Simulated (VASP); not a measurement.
Runs of VASP 6.6.1 on FeCu. It takes space group Cmmm (No. 65, orthorhombic). Conventional cell: a = 2.877 Å, b = 3.976 Å, c = 4.138 Å, α = 90.00°, β = 90.00°, γ = 90.00°. Around Cu (site symmetry mmm) lie 4 Cu at 2.45 Å and 4 Fe at 2.52 Å. Around Fe (site symmetry mmm) lie 4 Fe at 2.45 Å and 4 Cu at 2.52 Å. The cell comes from a database or a generator and needn't be the stable form of this composition.

```tsv
level	potentials or basis	pressure (GPa)	moment (μB)
BLYP	VASP PAW PBE potentials, release 64 (Cu, Fe)	-	2.52
PBEsol	VASP PAW PBE potentials, release 64 (Cu, Fe)	-	2.58
revPBE	VASP PAW PBE potentials, release 64 (Cu, Fe)	-	2.59
PW91	VASP PAW PBE potentials, release 64 (Cu, Fe)	-	2.53
TPSS	VASP PAW PBE potentials, release 64 (Cu, Fe)	-4.7	2.61
AM05	VASP PAW PBE potentials, release 64 (Cu, Fe)	-	2.60
RPBE	VASP PAW PBE potentials, release 64 (Cu, Fe)	-	2.59
TB-mBJ	VASP PAW PBE potentials, release 64 (Cu, Fe)	-	2.60
LDA	VASP PAW LDA potentials, release 64 (Cu, Fe)	-	2.48
r2SCAN	VASP PAW PBE potentials, release 64 (Cu, Fe)	-0.6	(b)
SCAN	VASP PAW PBE potentials, release 64 (Cu, Fe)	(a)	2.85
PBE	VASP PAW PBE potentials, release 64 (Cu, Fe)	-	2.58
```

Alike in all rows: task band structure; spin collinear, ferromagnetic start; cell as given; k mesh 8 × 8 × 5; cutoff (eV) 520; smearing fermi-dirac 0.05 eV.

Estimate the missing entries.

(a) -3.4; (b) 2.82.

Caveats: the PAW data sets were made with another functional, which shifts forces and pressure a little (some runs).

Timing: 12 timed runs behind this (inputs of 2 atoms) took 1.8 to 6.6 min of wall time each (median 2.2 min), on one MPI rank of Intel Xeon Platinum 8259CL (Skylake/Cascade Lake). Among them: PBEsol band structure, 1.8 min; AM05 band structure, 1.9 min; BLYP band structure, 2.1 min; PW91 band structure, 2.5 min; TPSS band structure, 5.8 min; SCAN band structure, 6.6 min. This isn't a like-for-like benchmark. The hosts were shared, so the times are rough.
